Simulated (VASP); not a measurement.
Set up this calculation in VASP 6.6.1, as the native input.

| Property | Result |
| --- | --- |
| Task | single point |
| Functional | PBEsol |
| Potentials or basis | VASP PAW PBE potentials, release 64 (Sr_sv, Tl_d) |
| Cutoff | 520 eV |
| k mesh | 12 × 12 × 12 |
| Occupations | gaussian, width 0.15 eV |
| Spin | no spin polarisation |
| Dipole correction | no |
| Further INCAR settings | ALGO = Fast; EDIFF = 1e-06; NBANDS = 18 |

The structure of SrTl lies in POSCAR:

```
SrTl
1.0
    4.0320000000      0.0000000000      0.0000000000
    0.0000000000      4.0320000000      0.0000000000
    0.0000000000      0.0000000000      3.9110400000
Sr Tl
1 1
Direct
    0.0000000000      0.0000000000      0.0000000000
    0.5000000000      0.5000000000      0.5000000000
```

This cell differs from its parent crystal: strain +0.000 along x and y, -0.030 along z.

These files were run (other wordings do the same):

INCAR

```
PREC = Accurate ; ENCUT = 520
EDIFF = 1E-6 ; ISMEAR = 0
SIGMA = 0.15 ; LREAL = F
LASPH = T ; NELM = 100
ALGO = Fast ; ISIF = 2
LWAVE = F ; LCHARG = T
GGA = PS ; LELF = T
LVHAR = T ; NBANDS = 18
```

KPOINTS

```
Automatic mesh
0
Gamma
  12 12 12
```

Potentials or basis: VASP PAW PBE potentials, release 64 (Sr_sv, Tl_d).

Launch:

```console
$ cat potpaw_PBE.64/Sr_sv/POTCAR potpaw_PBE.64/Tl_d/POTCAR > POTCAR
$ mpirun -np 1 vasp_std > vasp.out
```

It gave:

```
Pressure               : 0.7 GPa
Band gap on the k mesh : zero (an odd number of electrons rules out a gap without spin polarisation)
```

Caveat: the cell differs from its parent crystal (strain +0.000 along x and y, -0.030 along z); the PAW data sets were made with another functional, which shifts forces and pressure a little; spin-orbit coupling is left out, which moves the levels of the heavy elements.

Wall time 110 s on 1 thread of Intel(R) Xeon(R) 6975P-C (Granite Rapids), on a shared host, peak memory 0.34 GiB.
